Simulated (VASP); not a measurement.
# Mg3Sc (Pm-3m) in VASP: further runs

The runs below take Mg3Sc through single point, with r2SCAN.

Everything below comes from runs of VASP 6.6.1. Logs are shortened: lines on timing, memory, paths and dates and some standing lists are left out, and cuts for length are marked.

## (1) The cell of the first run

Symmetry: Pm-3m, No. 221, cubic system. The conventional cell has a = 4.389 Å, b = 4.389 Å, c = 4.389 Å, α = 90.00°, β = 90.00°, γ = 90.00°. Mg (site symmetry 4/mmm) has 8 Mg at 3.10 Å and 4 Sc at 3.10 Å within 4.1 Å. Sc (site symmetry m-3m) has 12 Mg at 3.10 Å within 4.1 Å.

## (2) Single point, r2SCAN

POSCAR

```
Mg3Sc
1.0
    4.3894334255      0.0000000000      0.0000000000
    0.0000000000      4.3894334255      0.0000000000
    0.0000000000      0.0000000000      4.3894334255
Mg Sc
3 1
Direct
    0.5000000000      0.5000000000      0.0000000000
    0.5000000000      0.0000000000      0.5000000000
    0.0000000000      0.5000000000      0.5000000000
    0.0000000000      0.0000000000      0.0000000000
```

INCAR.step1

```
SYSTEM = Mg3Sc
PREC = Accurate
ENCUT = 520
ISMEAR = -1
SIGMA = 0.05
LREAL = .False.
LASPH = .True.
NELM = 80
NBANDS = 16
GGA = PE
ALGO = Normal
EDIFF = 1E-4
LWAVE = .True.
LCHARG = .False.
```

INCAR.step2

```
SYSTEM = Mg3Sc
PREC = Accurate
ENCUT = 520
EDIFF = 1E-7
ISMEAR = -1
SIGMA = 0.05
LREAL = .False.
LASPH = .True.
NELM = 80
ALGO = Normal
ISIF = 2
LWAVE = .False.
LCHARG = .True.
METAGGA = R2SCAN
LMIXTAU = .True.
LELF = .True.
LVHAR = .True.
NBANDS = 16
ISTART = 1
```

KPOINTS

```
regular mesh
0
Gamma
  5 5 5
  0 0 0
```

Potentials or basis: VASP PAW PBE potentials, release 64 (Mg, Sc_sv).

Run with:

```sh
$ cat potpaw_PBE.64/Mg/POTCAR potpaw_PBE.64/Sc_sv/POTCAR > POTCAR
$ cp INCAR.step1 INCAR
$ mpirun -np 1 vasp_std > vasp.out
$ cp INCAR.step2 INCAR
$ mpirun -np 1 vasp_std > vasp.out
```

OUTCAR:

```text
SYSTEM = Mg3Sc
   PREC = Accurate
   ENCUT = 520
   EDIFF = 1E-7
   ISMEAR = -1
   LREAL = .False.
   LASPH = .True.
   NELM = 80
   ISIF = 2
   METAGGA = R2SCAN
   ISTART = 1

 ion  position               nearest neighbor table
   1  0.500  0.500  0.000-   2 3.10   3 3.10   4 3.10   2 3.10   3 3.10   2 3.10   4 3.10   2 3.10
                             3 3.10   4 3.10   3 3.10   4 3.10
   2  0.500  0.000  0.500-   1 3.10   3 3.10   4 3.10   1 3.10   4 3.10   1 3.10   3 3.10   1 3.10
                             3 3.10   4 3.10   4 3.10   3 3.10
   3  0.000  0.500  0.500-   1 3.10   2 3.10   4 3.10   1 3.10   4 3.10   2 3.10   4 3.10   4 3.10
                             1 3.10   2 3.10   1 3.10   2 3.10
   4  0.000  0.000  0.000-   1 3.10   2 3.10   3 3.10   2 3.10   3 3.10   1 3.10   3 3.10   3 3.10
                             1 3.10   2 3.10   2 3.10   1 3.10

  LATTYP: Found a simple cubic cell.
 ALAT       =     4.3894334255

  Lattice vectors:

 A1 = (   4.3894334255,   0.0000000000,   0.0000000000)
 A2 = (   0.0000000000,   4.3894334255,   0.0000000000)
 A3 = (   0.0000000000,   0.0000000000,   4.3894334255)

Analysis of symmetry for initial positions (statically):
=====================================================================
 Subroutine PRICEL returns:
 Original cell was already a primitive cell.

 Routine SETGRP: Setting up the symmetry group for a
 simple cubic supercell.

 Subroutine GETGRP returns: Found 48 space group operations
 (whereof 48 operations were pure point group operations)
 out of a pool of 48 trial point group operations.

The static configuration has the point symmetry O_h .

Analysis of symmetry for dynamics (positions and initial velocities):
=====================================================================
 Subroutine PRICEL returns:
 Original cell was already a primitive cell.

 Routine SETGRP: Setting up the symmetry group for a
 simple cubic supercell.

 Subroutine GETGRP returns: Found 48 space group operations
 (whereof 48 operations were pure point group operations)
 out of a pool of 48 trial point group operations.

The dynamic configuration has the point symmetry O_h .

 Subroutine INISYM returns: Found 48 space group operations
 (whereof 48 operations are pure point group operations),
 and found     1 'primitive' translations

----------------------------------------------------------------------------------------

                                     Primitive cell

  volume of cell :      84.5718

  direct lattice vectors                    reciprocal lattice vectors
     4.389433426  0.000000000  0.000000000     0.227819835  0.000000000  0.000000000
     0.000000000  4.389433426  0.000000000     0.000000000  0.227819835  0.000000000
     0.000000000  0.000000000  4.389433426     0.000000000  0.000000000  0.227819835

  length of vectors
     4.389433426  4.389433426  4.389433426     0.227819835  0.227819835  0.227819835

  position of ions in fractional coordinates (direct lattice)
     0.500000000  0.500000000  0.000000000
     0.500000000  0.000000000  0.500000000
     0.000000000  0.500000000  0.500000000
     0.000000000  0.000000000  0.000000000

  ion indices of the primitive-cell ions
   primitive index   ion index
                 1           1
                 2           2
                 3           3
                 4           4

----------------------------------------------------------------------------------------

 KPOINTS: regular mesh

Automatic generation of k-mesh.
 Grid dimensions read from file:
 generate k-points for:    5    5    5

 Generating k-lattice:

  Cartesian coordinates                     Fractional coordinates (reciprocal lattice)
     0.045563967  0.000000000  0.000000000     0.200000000  0.000000000  0.000000000
     0.000000000  0.045563967  0.000000000     0.000000000  0.200000000  0.000000000
     0.000000000  0.000000000  0.045563967     0.000000000  0.000000000  0.200000000

  Length of vectors
     0.045563967  0.045563967  0.045563967

  Shift w.r.t. Gamma in fractional coordinates (k-lattice)
     0.000000000  0.000000000  0.000000000

 Subroutine IBZKPT returns following result:
 ===========================================

 Found     10 irreducible k-points:

 Following reciprocal coordinates:
            Coordinates               Weight
  0.000000  0.000000  0.000000      1.000000
  0.200000  0.000000  0.000000      6.000000
  0.400000  0.000000  0.000000      6.000000
  0.200000  0.200000  0.000000     12.000000
  0.400000  0.200000  0.000000     24.000000
  0.400000  0.400000  0.000000     12.000000
  0.200000  0.200000  0.200000      8.000000
  0.400000  0.200000  0.200000     24.000000
  0.400000  0.400000  0.200000     24.000000
  0.400000  0.400000  0.400000      8.000000
   k-points           NKPTS =     10   k-points in BZ     NKDIM =     10   number of bands    NBANDS=     16
   number of dos      NEDOS =    301   number of ions     NIONS =      4
   total plane-waves  NPLWV =  46656
   dimension x,y,z NGX =    36 NGY =   36 NGZ =   36
   dimension x,y,z NGXF=    72 NGYF=   72 NGZF=   72
   ions per type =               3   1
   NGX,Y,Z   is equivalent  to a cutoff of  13.63, 13.63, 13.63 a.u.
   NGXF,Y,Z  is equivalent  to a cutoff of  27.27, 27.27, 27.27 a.u.
 SYSTEM =  Mg3Sc
   PREC   = accura    normal or accurate (medium, high low for compatibility)
   ISTART =      1    job   : 0-new  1-cont  2-samecut
   ICHARG =      0    charge: 1-file 2-atom 10-const
   ISPIN  =      1    spin polarized calculation?
   LNONCOLLINEAR =      F non collinear calculations
   LSORBIT =      F    spin-orbit coupling
   LASPH  =      T    aspherical Exc in radial PAW
   ENCUT  =  520.0 eV  38.22 Ry    6.18 a.u.   8.16  8.16  8.16*2*pi/ulx,y,z
   NELM   =     80;   NELMIN=  2; NELMDL=  0     # of ELM steps
   EDIFF  = 0.1E-06   stopping-criterion for ELM
   LREAL  =      F    real-space projection
   EDIFFG = 0.1E-05   stopping-criterion for IOM
   NSW    =      0    number of steps for IOM
   IBRION =     -1    ionic relax: 0-MD 1-quasi-New 2-CG
   NFREE  =      0    steps in history (QN), initial steepest desc. (CG)
   ISIF   =      2    stress and relaxation
   ISYM   =      2    0-nonsym 1-usesym 2-fastsym
   POTIM  = 0.5000    time-step for ionic-motion
   TEBEG  =    0.0;   TEEND  =   0.0 temperature during run
   PSTRESS=    0.0 pullay stress
   NELECT =      17.0000    total number of electrons
   NUPDOWN=      -1.0000    fix difference up-down
   EMIN   =  10.00;   EMAX   =-10.00  energy-range for DOS
   EFERMI =   0.00;   METHOD = LEGACY
   ISMEAR =    -1;   SIGMA  =   0.05  broadening in eV -4-tet -1-fermi 0-gaus
   EFERMI_NEDOS =   21; number of points for ismear=-14 and -15
   IALGO  =     38    algorithm
   IMIX   =      4    mixing-type and parameters
     AMIX     =   0.40;   BMIX     =  1.00
     AMIX_MAG =   1.60;   BMIX_MAG =  1.00
  volume/ion in A,a.u.               =      21.14       142.68
  Fermi-wavevector in a.u.,A,eV,Ry     =   0.958994  1.812236 12.512870  0.919670
  Thomas-Fermi vector in A             =   2.088151
   LORBIT       =      0    0 simple, 1 ext, 2 COOP (PROOUT), +10 PAW based schemes
   METAGGA = R2SCAN    functional components
   LHFCALC =     F    Hartree Fock is set to
   AEXX    =    0.0000 exact exchange contribution
   IVDW    =     0    specifies the selected vdW correction
   LEPSILON=     F    determine dielectric tensor
   LRPA    =     F    only Hartree local field effects (RPA)
 non-spin polarized calculation
  energy-cutoff  :      520.00
  volume of cell :       84.57
 maximum number of plane-waves:      2301
 NGX is ok and might be reduce to    36
   NGX = 17   NGY = 17   NGZ = 17

 number of electron      16.9999997 magnetization

 Free energy of the ion-electron system (eV)
  ---------------------------------------------------
  ext. energy  EPLUGINS =         0.00000000
  ---------------------------------------------------
  free energy    TOTEN  =       -23.92301450 eV

  energy without entropy =      -23.90714357  energy(sigma->0) =      -23.91507904

 E-fermi :   3.3423     XC(G=0):  -9.8135

 val. band max:        3.2473204167   @ k =   0.2000   0.2000   0.0000
 cond. band min:       3.3823091586   @ k =   0.4000   0.0000   0.0000
 fundamental gap:      0.1349887419
 Fermi energy:         3.3423255448

 k-point     1 :       0.0000    0.0000    0.0000
  band No.  band energies     occupation
      1     -48.4645      2.00000
      2     -26.1375      2.00000
      3     -26.1375      2.00000
      4     -26.1375      2.00000
      5      -3.8543      2.00000
      6       2.5100      2.00000
[... 8 lines left out ...]
     15       9.1326      0.00000
     16       9.1326      0.00000

 k-point     2 :       0.2000    0.0000    0.0000
  band No.  band energies     occupation
      1     -48.4644      2.00000
      2     -26.1414      2.00000
      3     -26.1372      2.00000
      4     -26.1372      2.00000
      5      -3.5092      2.00000
      6       1.1211      2.00000
[... 8 lines left out ...]
     15       8.7971      0.00000
     16       9.7276      0.00000

 k-point     3 :       0.4000    0.0000    0.0000
  band No.  band energies     occupation
      1     -48.4642      2.00000
      2     -26.1479      2.00000
      3     -26.1368      2.00000
      4     -26.1368      2.00000
      5      -2.5045      2.00000
      6      -0.8774      2.00000
[... 8 lines left out ...]
     15       8.0727      0.00000
     16       8.3813      0.00000
[... 96 lines left out ...]
 k-point     9 :       0.4000    0.4000    0.2000
  band No.  band energies     occupation
      1     -48.4637      2.00000
      2     -26.1464      2.00000
      3     -26.1463      2.00000
      4     -26.1398      2.00000
      5      -0.9760      2.00000
      6       0.5252      2.00000
[... 8 lines left out ...]
     15       7.4723      0.00000
     16       8.1682      0.00000

 k-point    10 :       0.4000    0.4000    0.4000
  band No.  band energies     occupation
      1     -48.4635      2.00000
      2     -26.1457      2.00000
      3     -26.1456      2.00000
      4     -26.1456      2.00000
      5      -0.1224      2.00000
      6       1.2469      2.00000
[... 8 lines left out ...]
     15       7.5783      0.00000
     16       7.5783      0.00000

------------------------ aborting loop because EDIFF is reached ----------------------------------------

  FORCE on cell =-STRESS in cart. coord.  units (eV):
  Direction    XX          YY          ZZ          XY          YZ          ZX
  --------------------------------------------------------------------------------------
  -------------------------------------------------------------------------------------
  Total        2.0298219      2.0298219      2.0298219      0.0000000      0.0000000      0.0000000
  in kB       38.4541405     38.4541405     38.4541405      0.0000000      0.0000000      0.0000000
  external PRESSURE =      38.4541405 kB  Pullay stress =       0.0000000 kB

 VOLUME and BASIS-vectors are now :
 -----------------------------------------------------------------------------
  energy-cutoff  :      520.00
  volume of cell :       84.57
      direct lattice vectors                 reciprocal lattice vectors
     4.389433426  0.000000000  0.000000000     0.227819835  0.000000000  0.000000000
     0.000000000  4.389433426  0.000000000     0.000000000  0.227819835  0.000000000
     0.000000000  0.000000000  4.389433426     0.000000000  0.000000000  0.227819835

 POSITION                                       TOTAL-FORCE (eV/Angst)
 -----------------------------------------------------------------------------------
      2.19472      2.19472      0.00000         0.000000      0.000000      0.000000
      2.19472      0.00000      2.19472         0.000000      0.000000      0.000000
      0.00000      2.19472      2.19472         0.000000      0.000000      0.000000
      0.00000      0.00000      0.00000         0.000000      0.000000      0.000000
 -----------------------------------------------------------------------------------
    total drift:                               -0.000000     -0.000000     -0.000000

  FREE ENERGIE OF THE ION-ELECTRON SYSTEM (eV)
  ---------------------------------------------------
  free  energy   TOTEN  =       -23.9230145034 eV

  energy  without entropy=      -23.9071435701  energy(sigma->0) =      -23.91507904
```

It took 4.1 min on 1 thread of AMD EPYC 7R13, shared host; peak memory 0.19 GiB.

What came out:

| Item | Value |
| --- | --- |
| Free energy | -23.9230 eV |
| Pressure | 3.8 GPa |

Caveat: the PAW data sets were made with another functional, which shifts forces and pressure a little.

## (3) Single point, r2SCAN

This run uses another cell than the first one, of 22.37 Å³/atom, 1.058 times its volume.

POSCAR

```
Mg3Sc
1.0
    4.4726651917      0.0000000000      0.0000000000
    0.0000000000      4.4726651917      0.0000000000
    0.0000000000      0.0000000000      4.4726651917
Mg Sc
3 1
Direct
    0.5000000000      0.5000000000      0.0000000000
    0.5000000000      0.0000000000      0.5000000000
    0.0000000000      0.5000000000      0.5000000000
    0.0000000000      0.0000000000      0.0000000000
```

INCAR.step1: that of step 2 with these lines changed.

```diff
@@ -7,3 +7,3 @@
 LASPH = .True.
-NELM = 80
+NELM = 60
 NBANDS = 16
```

INCAR.step2: that of step 2 with these lines changed.

```diff
@@ -3,3 +3,3 @@
 ENCUT = 520
-EDIFF = 1E-7
+EDIFF = 1E-6
 ISMEAR = -1
@@ -8,3 +8,3 @@
 LASPH = .True.
-NELM = 80
+NELM = 60
 ALGO = Normal
```

KPOINTS is that of step 2.

Potentials or basis: VASP PAW PBE potentials, release 64 (Mg, Sc_sv).

Run with:

```sh
$ cat potpaw_PBE.64/Mg/POTCAR potpaw_PBE.64/Sc_sv/POTCAR > POTCAR
$ cp INCAR.step1 INCAR
$ mpirun -np 1 vasp_std > vasp.out
$ cp INCAR.step2 INCAR
$ mpirun -np 1 vasp_std > vasp.out
```

OUTCAR:

```text
SYSTEM = Mg3Sc
   PREC = Accurate
   ENCUT = 520
   EDIFF = 1E-6
   ISMEAR = -1
   LREAL = .False.
   LASPH = .True.
   NELM = 60
   ISIF = 2
   METAGGA = R2SCAN
   ISTART = 1

 ion  position               nearest neighbor table
   1  0.500  0.500  0.000-   2 3.16   3 3.16   4 3.16   2 3.16   3 3.16   2 3.16   4 3.16   2 3.16
                             3 3.16   4 3.16   3 3.16   4 3.16
   2  0.500  0.000  0.500-   1 3.16   3 3.16   4 3.16   1 3.16   4 3.16   1 3.16   3 3.16   1 3.16
                             3 3.16   4 3.16   4 3.16   3 3.16
   3  0.000  0.500  0.500-   1 3.16   2 3.16   4 3.16   1 3.16   4 3.16   2 3.16   4 3.16   4 3.16
                             1 3.16   2 3.16   1 3.16   2 3.16
   4  0.000  0.000  0.000-   1 3.16   2 3.16   3 3.16   2 3.16   3 3.16   1 3.16   3 3.16   3 3.16
                             1 3.16   2 3.16   2 3.16   1 3.16

  LATTYP: Found a simple cubic cell.
 ALAT       =     4.4726651917

  Lattice vectors:

 A1 = (   4.4726651917,   0.0000000000,   0.0000000000)
 A2 = (   0.0000000000,   4.4726651917,   0.0000000000)
 A3 = (   0.0000000000,   0.0000000000,   4.4726651917)

Analysis of symmetry for initial positions (statically):
[... 167 lines left out ...]
 Fermi energy:         3.0509628924

 k-point     1 :       0.0000    0.0000    0.0000
  band No.  band energies     occupation
      1     -48.9272      2.00000
      2     -26.5878      2.00000
      3     -26.5878      2.00000
      4     -26.5878      2.00000
      5      -3.9494      2.00000
      6       2.2631      2.00000
[... 167 lines left out ...]
      3     -26.5940      2.00000
      4     -26.5940      2.00000
      5      -0.3341      2.00000
      6       0.9855      2.00000
[... 8 lines left out ...]
     15       7.0062      0.00000
     16       7.0062      0.00000

------------------------ aborting loop because EDIFF is reached ----------------------------------------

  FORCE on cell =-STRESS in cart. coord.  units (eV):
  Direction    XX          YY          ZZ          XY          YZ          ZX
  --------------------------------------------------------------------------------------
  -------------------------------------------------------------------------------------
  Total        0.4313787      0.4313787      0.4313787      0.0000000      0.0000000     -0.0000000
  in kB        7.7244949      7.7244949      7.7244949      0.0000000      0.0000000     -0.0000000
  external PRESSURE =       7.7244949 kB  Pullay stress =       0.0000000 kB

 VOLUME and BASIS-vectors are now :
 -----------------------------------------------------------------------------
  energy-cutoff  :      520.00
  volume of cell :       89.47
      direct lattice vectors                 reciprocal lattice vectors
     4.472665192  0.000000000  0.000000000     0.223580339  0.000000000  0.000000000
     0.000000000  4.472665192  0.000000000     0.000000000  0.223580339  0.000000000
     0.000000000  0.000000000  4.472665192     0.000000000  0.000000000  0.223580339

 POSITION                                       TOTAL-FORCE (eV/Angst)
 -----------------------------------------------------------------------------------
      2.23633      2.23633      0.00000         0.000000      0.000000      0.000000
      2.23633      0.00000      2.23633         0.000000      0.000000      0.000000
      0.00000      2.23633      2.23633         0.000000      0.000000      0.000000
      0.00000      0.00000      0.00000         0.000000      0.000000      0.000000
 -----------------------------------------------------------------------------------
    total drift:                               -0.000000     -0.000000     -0.000000

  FREE ENERGIE OF THE ION-ELECTRON SYSTEM (eV)
  ---------------------------------------------------
  free  energy   TOTEN  =       -23.9920397132 eV

  energy  without entropy=      -23.9736013268  energy(sigma->0) =      -23.98282052
```

OSZICAR.step1:

```text
N       E                     dE             d eps       ncg     rms          rms(c)
DAV:   1     0.768127405284E+02    0.76813E+02   -0.65190E+03   328   0.866E+02
DAV:   2    -0.922157742551E+01   -0.86034E+02   -0.84227E+02   320   0.250E+02
DAV:   3    -0.119135911373E+02   -0.26920E+01   -0.25815E+01   488   0.453E+01
DAV:   4    -0.119815700730E+02   -0.67979E-01   -0.67757E-01   392   0.660E+00
DAV:   5    -0.119825533650E+02   -0.98329E-03   -0.98162E-03   496   0.646E-01    0.546E+00
DAV:   6    -0.110176719942E+02    0.96488E+00   -0.37703E+00   512   0.190E+01    0.143E+00
DAV:   7    -0.109743083613E+02    0.43364E-01   -0.17566E-01   496   0.356E+00    0.949E-01
DAV:   8    -0.109478513303E+02    0.26457E-01   -0.84240E-02   512   0.252E+00    0.379E-01
DAV:   9    -0.109473518670E+02    0.49946E-03   -0.41303E-02   496   0.220E+00    0.260E-01
DAV:  10    -0.109452810717E+02    0.20708E-02   -0.14604E-02   488   0.125E+00    0.783E-02
DAV:  11    -0.109451008775E+02    0.18019E-03   -0.69915E-04   464   0.268E-01    0.949E-03
DAV:  12    -0.109450987755E+02    0.21020E-05   -0.40155E-05   176   0.422E-02
   1 F= -.10945099E+02 E0= -.10934469E+02  d E =-.212596E-01
```

It took 2.7 min on 1 thread of AMD EPYC 7R13, shared host; peak memory 0.19 GiB.

What came out:

- Free energy: -23.9920 eV
- Pressure: 0.8 GPa

Levels at points of the mesh, in eV from the Fermi level:
```csv
k point,band 5,band 6,band 7,band 8,band 9,band 10,band 11,band 12
"(0.00, 0.00, 0.00)",-7.00,-0.79,-0.79,0.32,0.32,0.32,1.46,1.46
```

Caveat: the PAW data sets were made with another functional, which shifts forces and pressure a little.

[end of part 1 of 2]
